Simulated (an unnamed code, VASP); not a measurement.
# Cross-check of HgS (Cinnabar) between VASP and the unnamed code, part 2 of 2

Wanted: the spread between two codes on one cell, functional and k mesh. The cell is taken from a series of runs on this material, whose earlier steps may have relaxed, scaled, displaced or heated it; both programs get it as it stands.

VASP 6.6.1 and the unnamed code.

So far. Step 2 (VASP: single point, PBEsol): The run ends at a pressure of 0.50 GPa, with forces up to 0.084 eV/Å.

**3. The unnamed code: single point, PBEsol**

Level of this step: the unnamed code beside VASP: Kohn-Sham DFT, plane waves, PBEsol (unnamed code).

The unnamed code runs on its PAW soft_1 files.

The same cell, functional and mesh now go to the unnamed code, which takes its cutoff from its data sets.

The input, input.yaml:

```yaml
crystal:
  lattice:
    - [4.140212969, 0.0, 0.0]
    - [-2.0701064845, 3.5855296082, 0.0]
    - [0.0, 0.0, 9.4093059773]
  atoms:
    - { symbol: Hg, position: [0.2893835006, 0.2893835006, 0.0] }
    - { symbol: Hg, position: [0.0, 0.7106164994, 0.3333333333] }
    - { symbol: Hg, position: [0.7106164994, 0.0, 0.6666666667] }
    - { symbol: S, position: [0.5004656409, 0.5004656409, 0.5] }
    - { symbol: S, position: [0.0, 0.4995343591, 0.8333333333] }
    - { symbol: S, position: [0.4995343591, 0.0, 0.1666666667] }
kpoints:
  mp_grid: { grid: [6, 6, 3] }
  band_path:
    path:
      - [[0.0, 0.0, 0.0], [0.5, 0.0, 0.0], [0.33333333, 0.33333333, 0.0], [0.0, 0.0, 0.0], [0.0, 0.0, 0.5], [0.5, 0.0, 0.5], [0.33333333, 0.33333333, 0.5], [0.0, 0.0, 0.5]]
      - [[0.5, 0.0, 0.5], [0.5, 0.0, 0.0]]
      - [[0.33333333, 0.33333333, 0.0], [0.33333333, 0.33333333, 0.5]]
    npoints: 6
scf:
  occupations: { method: fixed }
  n_extra_bands: 10
hamiltonian:
  xc: pbesol
  pseudopotentials: { kind: paw, paw: { folder: soft_1 }, xc_functional: pbe }
output:
  optics:
    e_range: [0, 14]
    de: 0.025
    sigma: 0.1
    nscf_kmesh: { grid: [9, 9, 3] }
    kdotp_interpolation: "on"
    bands: { spectra_wanted_up_to: 14 }
  write_bands: true
```

Launch:

```sh
> dft run input.yaml --threads 4 --pin off --max-ram 8192MiB --backend cpu --events-out ev --progress --plain --runs-dir out
```

Numbers of over 12 decimals in the logs are rounded to 6 here.

Log:

```text
scf.n_extra_bands = 10 over 39 filled bands (N_el = 78.0): the run solves 49 bands
Engine: dft, x86_64-unknown-linux-gnu
Pseudopotentials: kind: paw
Pseudopotential: Hg, paw, valence charge 20, recommended cutoff 420 eV (normal), soft_1/Hg.paw
Pseudopotential: S, paw, valence charge 6, recommended cutoff 420 eV (normal), soft_1/S.paw
Functional definition: PBEsol
  exchange = pbesol_x
  correlation = pbesol_c
Crystal: 6 atoms, lattice volume = 139.680 Å³
Basis set: ecut = 420 eV, 2683 PW (Γ)
Bands: 49, of which v1, the nominal top of the filled ones, is band 39 counted from 1 (38 counted from 0)
Symmetry: 6 space group operations
Space group: P3221 (ITA 154), of the structure as read, at distance tolerance 5.2e-5 Å
k-points: 17 of 108 (time reversal used)
Non-local potential: Hg, projectors of the file, l = 0: 3, l = 1: 2, l = 2: 2, l = 3: 1
Non-local potential: S, projectors of the file, l = 0: 2, l = 1: 2, l = 2: 1
PAW form: soft (Blöchl's): semilocal exchange-correlation on the pseudo side does not see the compensation charge
PAW frozen core: Hg, regenerated for the run's functional, and the local potential with it (the file was generated under x = pbe(κ = 0.804, μ = 0.219515), c = pbe(β = 0.066725))
PAW frozen core: S, regenerated for the run's functional, and the local potential with it (the file was generated under x = pbe(κ = 0.804, μ = 0.219515), c = pbe(β = 0.066725))
PAW one-centre angular grid: Hg, 590 points (default); XC on 64 Gauss nodes
PAW one-centre angular grid: S, 110 points (default); XC on 64 Gauss nodes
Initial density: superposition of atomic densities (chi_scale 0.1, normalization cell, long waves kept (reshape's long-wave potential 0.00 eV rms))
Initial wavefunctions: pseudopotential atomic-orbital guess
Functional: x = pbesol(κ = 0.804, μ = 0.123457), c = pbesol(β = 0.046)
SCF iter   1: F=—  HF=-43665.897303 eV  |F-HF|=—  |Δ(HF+E_count)|=         —  Δρ=2.80e-2  dr2=9.56e-1  ethr=3.10e-3  ⟨swp⟩=5.0  Hψ=2993  notcnv=0  defer=130
preconditioner: auto → Resta (q_TF=auto, 2.476 Å⁻¹)  ε∞=5.6  [insulator: Δε(μ)=1.402 eV  Ē_g=10.708 eV  n_scr=36 (ndim 8)  ℏωp=23.1 eV  f_vac=0.008  ε∞_Penn≈5.6]
SCF iter   2: F=—  HF=-43665.714002 eV  |F-HF|=—  |Δ(HF+E_count)|=   1.83e-1  Δρ=1.51e-2  dr2=2.34e-1  ethr=1.23e-3  ⟨swp⟩=2.0  Hψ=1005  notcnv=0  defer=133
SCF iter   3: F=—  HF=-43665.657830 eV  |F-HF|=—  |Δ(HF+E_count)|=   5.62e-2  Δρ=2.40e-3  dr2=6.61e-3  ethr=3.00e-4  ⟨swp⟩=2.4  Hψ=1082  notcnv=0  defer=134
SCF iter   4: F=—  HF=-43665.658169 eV  |F-HF|=—  |Δ(HF+E_count)|=   3.39e-4  Δρ=5.66e-4  dr2=3.59e-4  ethr=8.48e-6  ⟨swp⟩=2.4  Hψ=1389  notcnv=0  defer=134
SCF iter   5: F=—  HF=-43665.658251 eV  |F-HF|=—  |Δ(HF+E_count)|=   8.22e-5  Δρ=1.80e-4  dr2=3.51e-5  ethr=4.60e-7  ⟨swp⟩=2.1  Hψ=1329  notcnv=0  defer=134
SCF iter   6: F=—  HF=-43665.658248 eV  |F-HF|=—  |Δ(HF+E_count)|=   2.42e-6  Δρ=3.86e-5  dr2=2.79e-6  ethr=4.51e-8  ⟨swp⟩=2.0  Hψ=1272  notcnv=0  defer=109
SCF iter   7: F=—  HF=-43665.658246 eV  |F-HF|=—  |Δ(HF+E_count)|=   2.73e-6  Δρ=8.16e-6  dr2=1.37e-7  ethr=3.57e-9  ⟨swp⟩=2.0  Hψ=1138  notcnv=0  defer=78
SCF iter   8: F=—  HF=-43665.658246 eV  |F-HF|=—  |Δ(HF+E_count)|=   1.04e-7  Δρ=1.98e-6  dr2=5.88e-9  ethr=1.75e-10  ⟨swp⟩=2.0  Hψ=1209  notcnv=0  defer=78
SCF iter   9: F=—  HF=-43665.658246 eV  |F-HF|=—  |Δ(HF+E_count)|=   2.83e-9  Δρ=3.27e-7  dr2=1.41e-10  ethr=7.54e-12  ⟨swp⟩=2.0  Hψ=1170  notcnv=0  defer=78
SCF iter  10: F=-43665.658246 eV  HF=-43665.658246 eV  |F-HF|=3.64e-11  |Δ(HF+E_count)|=  7.28e-11  Δρ=7.28e-8  dr2=6.38e-12  ethr=1.00e-12  ⟨swp⟩=14.3  Hψ=4200  notcnv=0
SCF 1 converged in 10 iterations: F = -43665.658246 eV  dr2 = 6.38e-12
  greatest PAW one-centre occupation: 1.000 electrons in one spin orbital (limit 2), on the Hg atom at site 2 (counted from 0), in its partial waves of l = 0
NSCF: frozen V_eff on 57 k-points
NSCF: frozen V_eff on 31 k-points
[...]
output.optics: what the bands over the 86 summed would add to eps1, eps2 and the energy-loss function is held between a lower and an upper bound (8 Lanczos steps). eps1, eps2 and their loss function (loss_summed_bands) are given on every row as the summed bands alone make them. Along an axis, on a row where the two bounds hold the loss function to about 1 % of the greater of itself and 0.5 % of |1/eps|, its cell (loss_completed) is given, with the completed eps1 and eps2 that it is formed of (a cell that is left empty reads nan in the table and null in the record). The two bounds hold it so along every axis on all 561 rows up to 14.000 eV. [rest of the remark cut]
SCF converged after 10 iterations
Free energy (F): -43665.658246 eV
Harris-Foulkes:  -43665.658246 eV  (|F-HF|=3.64e-11)
Internal energy: -43665.658246 eV  (E = F + TS)
E sigma→0 (E₀):  -43665.658246 eV
Fermi energy:    8.991708 eV
--- Per-component energies (eV) ---
  E_band       = -1419.658295
  E_kinetic    = 2038.569722
  E_local      = -9649.778280  (includes V_loc(G=0)·N_el)
  E_nonlocal   = 363.876760
  E_hartree    = 4109.429666
  E_xc         = -888.329095
  E_vxc        = -991.492591  (∫ρ·V_xc dr)
  E_paw        = -31214.987792  (= ΣΔE_a)
  E_vpaw       = -1399.694472  (= ΣTr[D̂ρ^β])
  E_aug_tail   = 0.001308  (compensation charges beyond the density's cutoff)
  E_ewald      = -8425.612513
  E_core_change = 1.171977  (= ΣΔE_core)
  E_smearing   = -0.000000  (= −TS)
  E_closure    = 0.000000  (closes the sum)
  Σ components = -43665.658246   (vs F -43665.658246, Δ=0.00e0)
--- Band table (eV; the first three rows and the last of 17) ---
  k-point 0: bands = [... 35 lower, 7.5713, 8.6321, 8.9607, 8.9607, 10.2279, 12.1470, 12.1470, 13.8089, ... 6 higher]
  k-point 1: bands = [... 35 lower, 7.6929, 8.8690, 8.9126, 8.9917, 10.6769, 11.6286, 11.8806, 13.6334, ... 6 higher]
  k-point 2: bands = [... 35 lower, 7.8647, 8.1852, 8.5943, 8.8606, 10.7561, 12.3152, 12.6815, 13.0980, ... 6 higher]
  k-point 16: bands = [... 35 lower, 6.8172, 7.1691, 7.2337, 8.4516, 11.5217, 11.9013, 12.2914, 13.9738, ... 6 higher]
```

Run time: 3.3 min. Hardware: 4 threads of Intel Xeon at 2.50GHz (Skylake/Cascade Lake), shared host; peak memory 1.6 GiB.

Reading the cycles: dr2 is the Hartree energy of the density residual (eV), the measure of convergence; HF is the Harris–Foulkes estimate of the energy, which meets the free energy F at convergence.

**4. Side by side**

Known differences besides the potentials themselves: fixed occupations in the unnamed code, narrow Gaussian smearing in VASP; the data sets hold 78 valence electrons in the unnamed code (on its PAW soft_1 files) and 54 in VASP; the cutoff is 420 eV in the unnamed code and 520 eV in VASP; the unnamed code makes its cores anew for this functional, VASP keeps those of its PBE data sets. Total energies have different zeros and are not compared.

Both answers:

```
              quantity  unnamed  VASP  difference
gap on the k mesh (eV)   1.236  1.258      -0.022
```

A gap on the mesh is an upper bound, since the band edges may lie between its points; neither run holds spin-orbit coupling, which can move the band edges of a compound of Hg.

**5. What came out**

```json
{
 "difference in gap on the k mesh (single point, PBEsol)": "-0.022 eV"
}
```

In words: The difference in gap on the k mesh is -0.022 eV (single point, PBEsol), within the 0.08 eV picked in this series as the mark of a large difference. The data sets hold unlike numbers of valence electrons (78 in the unnamed code and 54 in VASP), so part of the differences may come from the potentials. How closely two codes agree says nothing of how well the functional describes the real material.

[Lines on the potential files, build, host, timing and source positions are cut from VASP's logs without a mark.]

[Logs are printed without paths, hosts, clocks, repeated set-up lines and the standing remarks that a program may print on its own settings, such as how far it seeks lower states.]

[Hosts, paths, dates, database ids (printed as entryN), source tags and the programs' standing remarks are cut or masked in the printed files.]

[VASP runs that did not converge can be left out without a line of their own.]
